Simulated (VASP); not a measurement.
# Y8Au7 (a cell with a defect) in VASP: notebook

One crystal, Y8Au7 (a cell with a defect), is run at these levels: PBE; tasks: single point.

Everything below comes from runs of VASP 6.6.1. Logs are shortened: lines on timing, memory, paths and dates and some standing lists are left out, and cuts for length are marked.

## 1. The crystal as given

The cell holds a defect, 15 atoms: a = 7.204 Å, b = 7.204 Å, c = 7.204 Å, α = 90.00°, β = 90.00°, γ = 90.00°.

## 2. Single point, PBE

INCAR

```
SYSTEM = Y8Au7
ALGO     = Fast           ! electronic algorithm
EDIFF    = 1E-6           ! SCF threshold, eV
ENCUT    = 520            ! plane-wave cutoff, eV
GGA      = PE             ! functional
ISIF     = 2              ! what is computed and relaxed
ISMEAR   = 1              ! smearing method
LASPH    = .True.         ! aspherical terms in the spheres
LCHARG   = .False.        ! write CHGCAR
LREAL    = Auto         
LWAVE    = .False.        ! write WAVECAR
NBANDS   = 96             ! bands
NELM     = 60             ! most SCF steps
PREC     = Accurate       ! precision mode
SIGMA    = 0.15           ! smearing width, eV
```

KPOINTS

```
k-points
0
Gamma
  2 2 2
  0 0 0
```

POSCAR

```
Y8Au7
1.0
    7.2037280000      0.0000000000      0.0000000000
    0.0000000000      7.2037280000      0.0000000000
    0.0000000000      0.0000000000      7.2037280000
Au Y
7 8
Direct
    0.0008534470      0.0005945533     -0.0009915699
   -0.0013393065     -0.0004431039      0.4982045408
   -0.0009049481      0.5002944309     -0.0005143170
    0.0007791799      0.5015704369      0.4975147590
    0.5000782928      0.0001890688      0.4991682085
    0.4995406545      0.4999836196     -0.0014993626
    0.5019280295      0.5004315821      0.4986952589
    0.2538692466      0.2459894377      0.2443079472
    0.2542894457      0.2460463527      0.7525324388
    0.2543763451      0.7542972194      0.2446237559
    0.2539251898      0.7546234394      0.7531304624
    0.7456189351      0.2462942799      0.2445035404
    0.7460353861      0.2463595238      0.7526162842
    0.7457573356      0.7543631575      0.2444686973
    0.7456294852      0.7545384834      0.7531641950
```

Potentials or basis: VASP PAW PBE potentials, release 64 (Au, Y_sv).

Launch:

```sh
$ cat potpaw_PBE.64/Au/POTCAR potpaw_PBE.64/Y_sv/POTCAR > POTCAR
$ mpirun -np 1 vasp_std > vasp.out
```

OUTCAR:

```text
SYSTEM = Y8Au7
   EDIFF = 1E-6
   ENCUT = 520
   GGA = PE
   ISIF = 2
   ISMEAR = 1
   LASPH = .True.
   LREAL = Auto
   NELM = 60
   PREC = Accurate

 ion  position               nearest neighbor table
   1  0.001  0.001  0.999-   8 3.09  11 3.10   9 3.10  10 3.10  12 3.10  14 3.11  13 3.11  15 3.11
                             2 3.60   3 3.60   3 3.60
   2  0.999  1.000  0.498-  14 3.13  15 3.13  12 3.13  13 3.14  10 3.14  11 3.14   8 3.14   9 3.15
                             4 3.59   5 3.59   1 3.60
   3  0.999  0.500  0.999-  14 3.13  12 3.13  13 3.14   8 3.14  15 3.14  10 3.14  11 3.14   9 3.15
                             4 3.59   6 3.60   1 3.60   1 3.60   6 3.61
   4  0.001  0.502  0.498-  10 3.16  14 3.16  11 3.17   8 3.17  12 3.18  15 3.18   9 3.18  13 3.18
                             2 3.59   3 3.59   7 3.59
   5  0.500  0.000  0.499-   9 3.10  15 3.10  13 3.10  11 3.10  10 3.10  14 3.10  12 3.10   8 3.11
                             2 3.59   7 3.60   7 3.60
   6  0.500  0.500  0.999-   9 3.10   8 3.10  10 3.10  11 3.10  12 3.10  13 3.10  15 3.10  14 3.11
                             3 3.60   7 3.60   7 3.60   3 3.61
   7  0.502  0.500  0.499-  14 3.13  12 3.13  13 3.13  15 3.13  10 3.14   9 3.14  11 3.15   8 3.15
                             4 3.59   5 3.60   6 3.60   6 3.60   5 3.60
   8  0.254  0.246  0.244-   1 3.09   6 3.10   5 3.11   3 3.14   2 3.14   7 3.15   4 3.17  10 3.54
                            12 3.54   9 3.54   9 3.66  12 3.66  10 3.66
   9  0.254  0.246  0.753-   5 3.10   6 3.10   1 3.10   7 3.14   3 3.15   2 3.15   4 3.18  11 3.54
                            13 3.54   8 3.54   8 3.66  13 3.66  11 3.66
  10  0.254  0.754  0.245-   1 3.10   6 3.10   5 3.10   3 3.14   2 3.14   7 3.14   4 3.16  14 3.54
                            11 3.54   8 3.54   8 3.66  11 3.66  14 3.66
  11  0.254  0.755  0.753-   1 3.10   6 3.10   5 3.10   2 3.14   3 3.14   7 3.15   4 3.17   9 3.54
                            10 3.54  15 3.54  15 3.66  10 3.66   9 3.66
  12  0.746  0.246  0.245-   6 3.10   5 3.10   1 3.10   7 3.13   3 3.13   2 3.13   4 3.18   8 3.54
                            13 3.54  14 3.54  14 3.66  13 3.66   8 3.66
  13  0.746  0.246  0.753-   5 3.10   6 3.10   1 3.11   7 3.13   2 3.14   3 3.14   4 3.18   9 3.54
                            15 3.54  12 3.54  12 3.66  15 3.66   9 3.66
  14  0.746  0.754  0.244-   5 3.10   6 3.11   1 3.11   2 3.13   7 3.13   3 3.13   4 3.16  15 3.54
                            10 3.54  12 3.54  12 3.66  10 3.66  15 3.66
  15  0.746  0.755  0.753-   5 3.10   6 3.10   1 3.11   7 3.13   2 3.13   3 3.14   4 3.18  14 3.54
                            11 3.54  13 3.54  13 3.66  11 3.66  14 3.66

  LATTYP: Found a simple cubic cell.
 ALAT       =     7.2037280000

  Lattice vectors:

 A1 = (   7.2037280000,   0.0000000000,   0.0000000000)
 A2 = (   0.0000000000,   7.2037280000,   0.0000000000)
 A3 = (   0.0000000000,   0.0000000000,   7.2037280000)

Analysis of symmetry for initial positions (statically):
=====================================================================
 Subroutine PRICEL returns:
 Original cell was already a primitive cell.

 Routine SETGRP: Setting up the symmetry group for a
 simple cubic supercell.

 Subroutine GETGRP returns: Found  1 space group operations
 (whereof  1 operations were pure point group operations)
 out of a pool of 48 trial point group operations.

The static configuration has the point symmetry C_1 .

Analysis of symmetry for dynamics (positions and initial velocities):
=====================================================================
 Subroutine PRICEL returns:
 Original cell was already a primitive cell.

 Routine SETGRP: Setting up the symmetry group for a
 simple cubic supercell.

 Subroutine GETGRP returns: Found  1 space group operations
 (whereof  1 operations were pure point group operations)
 out of a pool of 48 trial point group operations.

The dynamic configuration has the point symmetry C_1 .

 Subroutine INISYM returns: Found  1 space group operations
 (whereof  1 operations are pure point group operations),
 and found     1 'primitive' translations

----------------------------------------------------------------------------------------

                                     Primitive cell

  volume of cell :     373.8281

  direct lattice vectors                    reciprocal lattice vectors
     7.203728000  0.000000000  0.000000000     0.138817013  0.000000000  0.000000000
     0.000000000  7.203728000  0.000000000     0.000000000  0.138817013  0.000000000
     0.000000000  0.000000000  7.203728000     0.000000000  0.000000000  0.138817013

  length of vectors
     7.203728000  7.203728000  7.203728000     0.138817013  0.138817013  0.138817013

  position of ions in fractional coordinates (direct lattice)
     0.000853447  0.000594553  0.999008430
     0.998660693  0.999556896  0.498204541
     0.999095052  0.500294431  0.999485683
     0.000779180  0.501570437  0.497514759
     0.500078293  0.000189069  0.499168209
     0.499540655  0.499983620  0.998500637
     0.501928030  0.500431582  0.498695259
     0.253869247  0.245989438  0.244307947
     0.254289446  0.246046353  0.752532439
     0.254376345  0.754297219  0.244623756
     0.253925190  0.754623439  0.753130462
[... 28 lines left out ...]
 Grid dimensions read from file:
 generate k-points for:    2    2    2

 Generating k-lattice:

  Cartesian coordinates                     Fractional coordinates (reciprocal lattice)
     0.069408506  0.000000000  0.000000000     0.500000000  0.000000000  0.000000000
     0.000000000  0.069408506  0.000000000     0.000000000  0.500000000  0.000000000
     0.000000000  0.000000000  0.069408506     0.000000000  0.000000000  0.500000000

  Length of vectors
     0.069408506  0.069408506  0.069408506

  Shift w.r.t. Gamma in fractional coordinates (k-lattice)
     0.000000000  0.000000000  0.000000000

 Subroutine IBZKPT returns following result:
 ===========================================

 Found      8 irreducible k-points:

 Following reciprocal coordinates:
            Coordinates               Weight
  0.000000  0.000000  0.000000      1.000000
  0.500000  0.000000  0.000000      1.000000
  0.000000  0.500000  0.000000      1.000000
  0.000000  0.000000  0.500000      1.000000
  0.500000  0.500000  0.000000      1.000000
  0.000000  0.500000  0.500000      1.000000
  0.500000  0.000000  0.500000      1.000000
  0.500000  0.500000  0.500000      1.000000
   k-points           NKPTS =      8   k-points in BZ     NKDIM =      8   number of bands    NBANDS=     96
   number of dos      NEDOS =    301   number of ions     NIONS =     15
   total plane-waves  NPLWV = 157464
   dimension x,y,z NGX =    54 NGY =   54 NGZ =   54
   dimension x,y,z NGXF=   108 NGYF=  108 NGZF=  108
   ions per type =               7   8
   NGX,Y,Z   is equivalent  to a cutoff of  12.46, 12.46, 12.46 a.u.
   NGXF,Y,Z  is equivalent  to a cutoff of  24.92, 24.92, 24.92 a.u.
 SYSTEM =  Y8Au7
   PREC   = accura    normal or accurate (medium, high low for compatibility)
   ISTART =      0    job   : 0-new  1-cont  2-samecut
   ICHARG =      2    charge: 1-file 2-atom 10-const
   ISPIN  =      1    spin polarized calculation?
   LNONCOLLINEAR =      F non collinear calculations
   LSORBIT =      F    spin-orbit coupling
   LASPH  =      T    aspherical Exc in radial PAW
   ENCUT  =  520.0 eV  38.22 Ry    6.18 a.u.  13.39 13.39 13.39*2*pi/ulx,y,z
   NELM   =     60;   NELMIN=  2; NELMDL= -5     # of ELM steps
   EDIFF  = 0.1E-05   stopping-criterion for ELM
   LREAL  =      T    real-space projection
   EDIFFG = 0.1E-04   stopping-criterion for IOM
   NSW    =      0    number of steps for IOM
   IBRION =     -1    ionic relax: 0-MD 1-quasi-New 2-CG
   NFREE  =      0    steps in history (QN), initial steepest desc. (CG)
   ISIF   =      2    stress and relaxation
   ISYM   =      2    0-nonsym 1-usesym 2-fastsym
   POTIM  = 0.5000    time-step for ionic-motion
   TEBEG  =    0.0;   TEEND  =   0.0 temperature during run
   PSTRESS=    0.0 pullay stress
   NELECT =     165.0000    total number of electrons
   NUPDOWN=      -1.0000    fix difference up-down
   EMIN   =  10.00;   EMAX   =-10.00  energy-range for DOS
   EFERMI =   0.00;   METHOD = LEGACY
   ISMEAR =     1;   SIGMA  =   0.15  broadening in eV -4-tet -1-fermi 0-gaus
   EFERMI_NEDOS =   21; number of points for ismear=-14 and -15
   IALGO  =     68    algorithm
   IMIX   =      4    mixing-type and parameters
     AMIX     =   0.40;   BMIX     =  1.00
     AMIX_MAG =   1.60;   BMIX_MAG =  1.00
  volume/ion in A,a.u.               =      24.92       168.18
  Fermi-wavevector in a.u.,A,eV,Ry     =   1.246461  2.355471 21.138910  1.553666
  Thomas-Fermi vector in A             =   2.380638
   LORBIT       =      0    0 simple, 1 ext, 2 COOP (PROOUT), +10 PAW based schemes
   GGA     = PE    functional components
   LHFCALC =     F    Hartree Fock is set to
   AEXX    =    0.0000 exact exchange contribution
   IVDW    =     0    specifies the selected vdW correction
   LEPSILON=     F    determine dielectric tensor
   LRPA    =     F    only Hartree local field effects (RPA)
 non-spin polarized calculation
 RMM-DIIS sequential band-by-band and
 Methfessel and Paxton  Order N= 1 SIGMA  =   0.15
  energy-cutoff  :      520.00
  volume of cell :      373.83
 maximum number of plane-waves:     10090
 NGX is ok and might be reduce to    54
   NGX = 27   NGY = 27   NGZ = 27

 number of electron     165.0000009 magnetization

 Free energy of the ion-electron system (eV)
  ---------------------------------------------------
  ext. energy  EPLUGINS =         0.00000000
  ---------------------------------------------------
  free energy    TOTEN  =       -85.93980118 eV

  energy without entropy =      -85.94520550  energy(sigma->0) =      -85.94160262

 E-fermi :   5.6655     XC(G=0): -10.5420

 val. band max:        5.5624781460   @ k =   0.0000   0.5000   0.5000
 cond. band min:       5.6982743642   @ k =   0.0000   0.0000   0.5000
 fundamental gap:      0.1357962182
 Fermi energy:         5.6654810404

 k-point     1 :       0.0000    0.0000    0.0000
  band No.  band energies     occupation
      1     -37.6501      2.00000
      2     -37.6283      2.00000
      3     -37.6280      2.00000
      4     -37.6279      2.00000
      5     -37.6081      2.00000
      6     -37.6079      2.00000
[... 765 lines left out ...]
     93       6.9239     -0.00000
     94       7.1471     -0.00000
 [bands above 94 left out]

------------------------ aborting loop because EDIFF is reached ----------------------------------------

  FORCE on cell =-STRESS in cart. coord.  units (eV):
  Direction    XX          YY          ZZ          XY          YZ          ZX
  --------------------------------------------------------------------------------------
  -------------------------------------------------------------------------------------
  Total       -4.9134085     -4.9113201     -4.9056385      0.0032102     -0.0028099     -0.0016010
  in kB      -21.0582143    -21.0492633    -21.0249128      0.0137583     -0.0120428     -0.0068618
  external PRESSURE =     -21.0441301 kB  Pullay stress =       0.0000000 kB

 VOLUME and BASIS-vectors are now :
 -----------------------------------------------------------------------------
  energy-cutoff  :      520.00
  volume of cell :      373.83
      direct lattice vectors                 reciprocal lattice vectors
     7.203728000  0.000000000  0.000000000     0.138817013  0.000000000  0.000000000
     0.000000000  7.203728000  0.000000000     0.000000000  0.138817013  0.000000000
     0.000000000  0.000000000  7.203728000     0.000000000  0.000000000  0.138817013

 POSITION                                       TOTAL-FORCE (eV/Angst)
 -----------------------------------------------------------------------------------
      0.00615      0.00428      7.19659        -0.012520     -0.004055     -0.002996
      7.19408      7.20054      3.58893         0.009495      0.005229      0.001111
      7.19721      3.60399      7.20002         0.011106     -0.001335     -0.005718
      0.00561      3.61318      3.58396        -0.009146     -0.009447      0.011695
      3.60243      0.00136      3.59587         0.001730      0.001300     -0.003402
      3.59855      3.60175      7.19293         0.007480      0.004094      0.001243
      3.61575      3.60497      3.59247        -0.016200      0.001385     -0.000816
      1.82881      1.77204      1.75993         0.015365     -0.008377      0.001465
      1.83183      1.77245      5.42104        -0.001378     -0.001244      0.006032
      1.83246      5.43375      1.76220         0.007005      0.014241     -0.009214
      1.82921      5.43610      5.42535         0.008048      0.001676      0.002962
      5.37124      1.77424      1.76134        -0.008118     -0.013844     -0.008430
      5.37424      1.77471      5.42164        -0.002049     -0.010298      0.011776
      5.37223      5.43423      1.76109        -0.008240      0.013670     -0.008522
      5.37131      5.43549      5.42559        -0.002578      0.007003      0.002814
 -----------------------------------------------------------------------------------
    total drift:                                0.002837     -0.002650      0.005539

  FREE ENERGIE OF THE ION-ELECTRON SYSTEM (eV)
  ---------------------------------------------------
  free  energy   TOTEN  =       -85.9398011766 eV

  energy  without entropy=      -85.9452054960  energy(sigma->0) =      -85.94160262
```

It took 9.3 min on 1 thread of Intel Xeon 6975P-C (Granite Rapids), shared host; peak memory 0.49 GiB.

Results:

```yaml
Free_energy: -85.9398 eV
Pressure: -2.1 GPa
Largest_force: 0.018 eV/Å
Band_gap_on_the_k_mesh: none (metal or under the smearing width)
```

Forces in eV/Å, atoms in the order of the input:
```
Au  -0.013 -0.004 -0.003
Au   0.009  0.005  0.001
Au   0.011 -0.001 -0.006
Au  -0.009 -0.009  0.012
Au   0.002  0.001 -0.003
Au   0.007  0.004  0.001
Au  -0.016  0.001 -0.001
Y    0.015 -0.008  0.001
Y   -0.001 -0.001  0.006
Y    0.007  0.014 -0.009
Y    0.008  0.002  0.003
Y   -0.008 -0.014 -0.008
Y   -0.002 -0.010  0.012
Y   -0.008  0.014 -0.009
Y   -0.003  0.007  0.003
```

Caveat: the k mesh is coarse (spacing up to 0.44 Å⁻¹), so the values aren't converged. The run has no spin-orbit coupling, so splittings on Au are missing.

## 3. Single point, PBE

INCAR

```
PREC     = Accurate       # precision mode
ENCUT    = 520            # plane-wave cutoff, eV
EDIFF    = 1E-6           # SCF threshold, eV
ISMEAR   = 1              # smearing method
SIGMA    = 0.15           # smearing width, eV
LREAL    = Auto         
LASPH    = True           # aspherical terms in the spheres
NELM     = 60             # most SCF steps
ALGO     = Fast           # electronic algorithm
ISIF     = 2              # what is computed and relaxed
LWAVE    = False          # write WAVECAR
LCHARG   = False          # write CHGCAR
GGA      = PE             # functional
NBANDS   = 96             # bands
```

KPOINTS

```
regular mesh
0
Gamma
  2 2 2
```

POSCAR

```
Y8Au7
1.0
    7.2037280000      0.0000000000      0.0000000000
    0.0000000000      7.2037280000      0.0000000000
    0.0000000000      0.0000000000      7.2037280000
Au Y
7 8
Direct
    0.0000130488      0.0003859113      0.0044042474
   -0.0000123547      0.0002877677      0.4870639202
   -0.0000448379      0.5002680557      0.0322140147
   -0.0000367865      0.5004807233      0.4576891299
    0.4999801492      0.0003467649      0.6179977923
    0.4999838972      0.5003381582      0.0043838413
    0.4999915322      0.5003550939      0.4870869639
    0.2550355871      0.2452934092      0.2473721940
    0.2413144972      0.2590279644      0.7559623295
    0.2550669598      0.7554274676      0.2473015361
    0.2412907595      0.7416797247      0.7559657999
    0.7449055545      0.2452875789      0.2473816335
    0.7586756468      0.2590049208      0.7559591367
    0.7449055545      0.7554291334      0.2472786313
    0.7586549631      0.7416465475      0.7559308180
```

Potentials or basis: VASP PAW PBE potentials, release 64 (Au, Y_sv).

Launch:

```sh
$ cat potpaw_PBE.64/Au/POTCAR potpaw_PBE.64/Y_sv/POTCAR > POTCAR
$ mpirun -np 1 vasp_std > vasp.out
```

Wall time 11 min (1 thread of Intel Xeon 6975P-C (Granite Rapids), shared host); peak memory 0.51 GiB.

Results (log left out):

| Item | Value |
| --- | --- |
| Free energy | -85.1417 eV |
| Pressure | -0.6 GPa |
| Largest force | 1.664 eV/Å |
| Band gap on the k mesh | none (metal or under the smearing width) |

Forces on the atoms (eV/Å):
```
Au   0.000  0.000  0.047
Au   0.000  0.000  0.104
Au   0.000  0.001  0.003
Au   0.000 -0.001  0.091
Au   0.000 -0.001 -1.664
Au   0.000  0.000  0.048
Au   0.000  0.000  0.103
Y   -0.034  0.034  0.107
Y    0.151 -0.151  0.209
Y   -0.033 -0.034  0.107
Y    0.151  0.151  0.209
Y    0.034  0.034  0.107
Y   -0.151 -0.151  0.210
Y    0.033 -0.033  0.107
Y   -0.151  0.151  0.210
```

Stress tensor (GPa, compression positive):
```
-0.73  0.00  0.00
 0.00 -0.73  0.00
 0.00  0.00 -0.36
```

Levels at points of the mesh, in eV from the Fermi level:
```csv
k point,band 81,band 82,band 83,band 84,band 85,band 86
"(0.00, 0.00, 0.00)",0.03,0.03,0.06,0.17,0.17,0.21
"(0.50, 0.00, 0.00)",-1.02,-0.69,-0.33,0.09,0.15,0.30
"(0.00, 0.50, 0.00)",-1.02,-0.69,-0.33,0.09,0.15,0.30
"(0.00, 0.00, 0.50)",-0.91,-0.49,-0.49,-0.16,0.34,0.37
"(0.50, 0.50, 0.00)",-0.31,-0.14,-0.03,-0.03,-0.03,0.32
"(0.00, 0.50, 0.50)",-0.28,-0.19,-0.07,-0.05,0.17,0.30
"(0.50, 0.00, 0.50)",-0.28,-0.19,-0.07,-0.05,0.17,0.30
"(0.50, 0.50, 0.50)",0.31,0.32,0.38,0.38,0.38,0.39
```

Caveat: the k mesh is coarse (spacing up to 0.44 Å⁻¹), so the values aren't converged. The run has no spin-orbit coupling, so splittings on Au are missing.

(Continued in part 2 of 2.)
